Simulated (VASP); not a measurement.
# Dynamics of SrIr2 at finite temperature, part 3 of 3

How do the atoms of SrIr2 move at these temperatures? The start is a cell from a database of measured crystal structures.

VASP 6.6.1; PBEsol; plane waves and PAW (Ir, Sr_sv).

So far. Step 2 (Relax the host): The run ended after 3 ionic steps, 0.025 eV below its first step, once forces and stress met EDIFFG = -0.02.

The database entry behind the starting cell differs from later determinations by our own check (an axis about 1.2 % short against later determinations), so it need not match the best structure at ambient conditions.

### Step 3. Molecular dynamics (continued)

Parts of OUTCAR (step 3):

```text
 Found      4 irreducible k-points:

   k-points           NKPTS =      4   k-points in BZ     NKDIM =      4   number of bands    NBANDS=    138

   dimension x,y,z NGX =    28 NGY =   28 NGZ =   28
   dimension x,y,z NGXF=    56 NGYF=   56 NGZF=   56

   ENCUT  =  220.0 eV  16.17 Ry    4.02 a.u.   9.25  9.25  9.25*2*pi/ulx,y,z

   NELECT =     224.0000    total number of electrons

 E-fermi :   5.9624

 k-point     1 :       0.2500    0.2500    0.2500
  band No.  band energies     occupation
    ...
    109       5.8056      1.99532
    110       5.8473      1.97678
    111       5.8785      1.92455
    112       5.9238      1.63244
    113       5.9683      0.88670
    114       6.1937      0.00026
    115       6.3006      0.00000
    116       6.3407      0.00000
    117       6.7549      0.00000
    118       6.7666      0.00000
    ...

 k-point     2 :      -0.2500    0.2500    0.2500
  band No.  band energies     occupation
    ...
    108       5.7658      1.99899
    109       5.7909      1.99734
    110       5.8261      1.98968
    111       5.8463      1.97769
    112       5.9372      1.45188
    113       6.0542      0.05626
    114       6.1119      0.00622
    115       6.3016      0.00000
    116       6.3675      0.00000
    117       6.7219      0.00000
    ...

  Total        2.0364689      2.7188107      2.5553757     -0.5180288      0.0763910      0.5042017
  in kB        7.2951632      9.7394894      9.1540225     -1.8557145      0.2736525      1.8061821
  external PRESSURE =       8.7295584 kB  Pullay stress =       0.0000000 kB

  energy-cutoff  :      220.00
  volume of cell :      447.25
      direct lattice vectors                 reciprocal lattice vectors
     7.647470072  0.000000000  0.000000000     0.130762199  0.000000000  0.000000000
     0.000000000  7.647470072  0.000000000     0.000000000  0.130762199  0.000000000
     0.000000000  0.000000000  7.647470072     0.000000000  0.000000000  0.130762199

 POSITION                                       TOTAL-FORCE (eV/Angst)
 -----------------------------------------------------------------------------------
      2.99142      1.00840      2.86652        -0.486620     -0.365890      0.164540
      6.74960      4.77073      2.88640        -1.074742     -0.167617     -0.465251
      6.68139      0.91361      6.71658        -0.424435      0.766864     -0.311089
      2.74590      4.81606      6.61491         1.214693     -0.983596      1.008424
      2.79278      2.86160      0.94403         1.096667      0.656000     -0.121347
      6.63254      6.76035      0.77335         0.200345     -0.377677      1.312202
      6.68647      2.91879      4.77989         0.290614     -0.628749     -0.126531
      2.91404      6.74831      4.76906        -0.008045      0.243196     -0.084613
      0.95948      2.78480      2.90170        -0.260665      0.238094      0.329695
      4.87016      6.73801      2.73952        -0.303899     -0.115741      0.336527
      4.67533      2.87706      6.76894         0.974583     -0.523988     -0.401478
      1.02086      6.64137      6.63125        -0.901479      0.786239      0.315435
      0.97136      1.00432      1.06882        -0.612141     -0.671419     -0.798255
      4.79751      4.71746      1.02958         0.011543      0.422745     -0.251682
      4.81005      0.93364      4.78984         0.077584      0.260005      0.333942
      0.95733      4.73704      4.75213        -0.061742     -0.030559      0.678500
      5.72349      5.56301      5.73869        -0.091731      1.041417      0.137997
      1.96708      1.85671      5.81309        -0.597890      0.172792     -0.611373
      1.75546      5.69209      1.94096         1.088803      0.560585     -0.193812
      5.73282      1.94931      1.91809         0.114259      0.040572      0.129087
      3.80599      3.96076      3.94657         0.059681     -0.850826     -1.084078
      7.60437      7.60562      3.93032         0.267029      0.252420     -0.547671
      0.03484      3.85364      0.00276        -0.492554     -0.423983     -0.036685
      3.79815      7.64259      7.62242        -0.081553     -0.287786      0.288476
 -----------------------------------------------------------------------------------
    total drift:                               -0.001694      0.013099      0.000959

  FREE ENERGIE OF THE ION-ELECTRON SYSTEM (eV)
  ---------------------------------------------------
  free  energy   TOTEN  =      -176.0123150406 eV

  energy  without entropy=     -175.9496558366  energy(sigma->0) =     -175.98098544

[... 5 further parts left out ...]
```

CONTCAR:

```
SrIr2
   1.00000000000000
     7.6474700722000000    0.0000000000000000    0.0000000000000000
     0.0000000000000000    7.6474700722000000    0.0000000000000000
     0.0000000000000000    0.0000000000000000    7.6474700722000000
  Ir              Sr
    16     8
Direct
     0.3911649507065594    0.1318600785786618    0.3748324302028654
     0.8825923560640838    0.6238309800739716    0.3774313711830229
     0.8736726515819652    0.1194658115064701    0.8782747610644993
     0.3590593901656051    0.6297587548747727    0.8649799973657468
     0.3651897863331942    0.3741893939744726    0.1234433369098671
     0.8672855399453562    0.8839977141812243    0.1011254716344207
     0.8743378209435467    0.3816680501664164    0.6250288425208473
     0.3810457992853099    0.8824234258996605    0.6236128644784376
     0.1254637564231728    0.3641468963591194    0.3794324991341915
     0.6368323970893938    0.8810773161451567    0.3582256185117833
     0.6113561146605704    0.3762107246945272    0.8851208668648907
     0.1334898937014934    0.8684405632684270    0.8671165288750127
     0.1270171377873794    0.1313268472814010    0.1397617386420976
     0.6273332543055301    0.6168652158117912    0.1346296279368047
     0.6289721146640415    0.1220852642639872    0.6263303499777219
     0.1251820042743029    0.6194253105178367    0.6213995184754580
     0.7484159067882070    0.7274316570188126    0.7504042507447080
     0.2572198682258531    0.2427877536385620    0.7601323793142368
     0.2295474180890877    0.7443096480505559    0.2538040210859127
     0.7496358971168375    0.2548956394158838    0.2508135380682746
     0.4976793214211335    0.5179171495190298    0.5160627367289580
    -0.0056358035785783   -0.0054722442957281    0.5139375012437268
     0.0045561257057662    0.5039107900839138    0.0003613524896628
     0.4966543918218142   -0.0006375111583518   -0.0032761340071751
```

Rows from the run:

| time (fs) | T (K) | potential (meV/atom) |
| --- | --- | --- |
| 2.0 | 300 | 0.0 |
| 18.0 | 245 | 4.3 |
| 34.0 | 228 | 12.0 |
| 50.0 | 295 | 16.7 |
| 66.0 | 217 | 20.3 |
| 82.0 | 211 | 21.2 |
| 98.0 | 216 | 25.1 |
| 114.0 | 217 | 29.0 |
| 128.0 | 257 | 29.6 |
| 144.0 | 246 | 31.8 |
| 160.0 | 330 | 36.3 |
| 176.0 | 293 | 37.2 |
| 192.0 | 304 | 38.7 |
| 208.0 | 291 | 42.3 |
| 224.0 | 319 | 40.7 |
| 240.0 | 289 | 41.5 |

Mean square displacement at the end: Ir 0.012 Å², Sr 0.015 Å².

Positions (Å) and forces (eV/Å) at 240.0 fs:

```xyz
24
Lattice="7.647 0.000 0.000 0.000 7.647 0.000 0.000 0.000 7.647" Properties=species:S:1:pos:R:3:forces:R:3 pbc="T T T"
Ir    2.991    1.008    2.867   -0.487   -0.366    0.165
Ir    6.750    4.771    2.886   -1.075   -0.168   -0.465
Ir    6.681    0.914    6.717   -0.424    0.767   -0.311
Ir    2.746    4.816    6.615    1.215   -0.984    1.008
Ir    2.793    2.862    0.944    1.097    0.656   -0.121
Ir    6.633    6.760    0.773    0.200   -0.378    1.312
Ir    6.686    2.919    4.780    0.291   -0.629   -0.127
Ir    2.914    6.748    4.769   -0.008    0.243   -0.085
Ir    0.959    2.785    2.902   -0.261    0.238    0.330
Ir    4.870    6.738    2.740   -0.304   -0.116    0.337
Ir    4.675    2.877    6.769    0.975   -0.524   -0.401
Ir    1.021    6.641    6.631   -0.901    0.786    0.315
Ir    0.971    1.004    1.069   -0.612   -0.671   -0.798
Ir    4.798    4.717    1.030    0.012    0.423   -0.252
Ir    4.810    0.934    4.790    0.078    0.260    0.334
Ir    0.957    4.737    4.752   -0.062   -0.031    0.679
Sr    5.723    5.563    5.739   -0.092    1.041    0.138
Sr    1.967    1.857    5.813   -0.598    0.173   -0.611
Sr    1.755    5.692    1.941    1.089    0.561   -0.194
Sr    5.733    1.949    1.918    0.114    0.041    0.129
Sr    3.806    3.961    3.947    0.060   -0.851   -1.084
Sr    7.604    7.606    3.930    0.267    0.252   -0.548
Sr    0.035    3.854    0.003   -0.493   -0.424   -0.037
Sr    3.798    7.643    7.622   -0.082   -0.288    0.288
```

This step gave:

```yaml
electronic_cycles: 584
electrons: 224
mean_temperature_over_the_second_half: 285.8 K
mean_potential_energy_over_the_second_half: -7.338 eV/atom
```

Second half of the stage. The pair distribution g(r) by r; read off at these points:

| r (Å) | Ir-Ir | Ir-Sr | Sr-Sr |
| --- | --- | --- | --- |
| 0.04 | 0 | 0 | 0 |
| 0.21 | 0 | 0 | 0 |
| 0.47 | 0 | 0 | 0 |
| 0.64 | 0 | 0 | 0 |
| 0.90 | 0 | 0 | 0 |
| 1.07 | 0 | 0 | 0 |
| 1.24 | 0 | 0 | 0 |
| 1.50 | 0 | 0 | 0 |
| 1.67 | 0 | 0 | 0 |
| 1.84 | 0 | 0 | 0 |
| 2.10 | 0 | 0 | 0 |
| 2.27 | 0 | 0 | 0 |
| 2.53 | 1.66 | 0 | 0 |
| 2.70 | 7.16 | 0 | 0 |
| 2.87 | 1.21 | 0 | 0 |
| 3.13 | 0 | 9.37 | 0.486 |
| 3.30 | 0 | 3.32 | 8.78 |
| 3.47 | 0 | 0 | 1.18 |
| 3.73 | 0 | 0 | 0 |
| 3.90 | 0 | 0 | 0 |
| 4.16 | 0 | 0 | 0 |
| 4.33 | 0 | 0 | 0 |
| 4.50 | 0.999 | 0 | 0 |
| 4.67 | 4.77 | 0.178 | 0 |
| 4.76 | 4.19 | 0.97 | 0 |
| 4.93 | 0.125 | 4.99 | 0 |
| 5.10 | 0 | 2.38 | 0.067 |
| 5.36 | 3.54 | 0 | 6.19 |
| 5.44 | 3.87 | 0 | 5.67 |
| 5.53 | 1.53 | 0 | 4.53 |
| 5.79 | 0.019 | 0 | 0 |
| 5.96 | 1.59 | 0.034 | 0 |

From every step, with the plain mean of all displacements taken off; figures from the saved frames alone differ a little. The mean square displacement by time:

| time (fs) | Ir (Å²) | Sr (Å²) |
| --- | --- | --- |
| 10 | 3.0e-4 | 8.0e-4 |
| 20 | 0.0011 | 0.0023 |
| 30 | 0.0019 | 0.0041 |
| 40 | 0.003 | 0.0057 |
| 50 | 0.0037 | 0.0061 |
| 60 | 0.0045 | 0.0075 |
| 70 | 0.0055 | 0.008 |
| 80 | 0.0063 | 0.0082 |
| 90 | 0.0073 | 0.009 |
| 100 | 0.008 | 0.0107 |
| 110 | 0.0085 | 0.0118 |
| 120 | 0.0088 | 0.0113 |
| 130 | 0.0094 | 0.0112 |
| 140 | 0.01 | 0.0118 |
| 150 | 0.0108 | 0.0121 |
| 160 | 0.0122 | 0.0129 |
| 170 | 0.0123 | 0.0126 |
| 180 | 0.0121 | 0.012 |
| 190 | 0.0126 | 0.0133 |
| 200 | 0.0137 | 0.0145 |
| 210 | 0.0136 | 0.0157 |
| 220 | 0.013 | 0.0155 |
| 230 | 0.0124 | 0.0148 |

### Step 4. What came out

```yaml
stage_1_andersen_300_to_300_k: mean temperature over the second half 286 K
```

What this shows: Over the second half of the last stage the temperature averages 286 K, against a target of 300 K at its end. The stage lasts 238 fs, and over its second half the mean square displacements average 0.012 Å² for Ir and 0.013 Å² for Sr. In the last stage some displacements still grow at the end, so the places and amplitudes are not settled. The run is short and the cell small, so averages carry sampling noise and a crystal can overheat past its melting point. Pair distances beyond half the cell's width count periodic images.

Measured cost of the runs behind these results (VASP, PBEsol, SrIr2), all on 4 MPI ranks of AMD EPYC 7R43 (Zen 3), shared host:

| run | atoms | k-mesh | cutoff | wall time |
| --- | --- | --- | --- | --- |
| cell relaxation | 6 | 4×4×4 | 350 eV | 59 s |
| dynamics of 120 steps | 24 | 2×2×2 | 220 eV | 12 min |

[Lines on the potential files, build, host, timing and source positions are cut from VASP's logs without a mark.]

[Logs are printed without paths, hosts, clocks, repeated set-up lines and the standing remarks that a program may print on its own settings, such as how far it seeks lower states.]

[Hosts, paths, dates, database ids (printed as entryN), source tags and the programs' standing remarks are cut or masked in the printed files.]

[Runs that stopped without an error message from VASP are left out.]
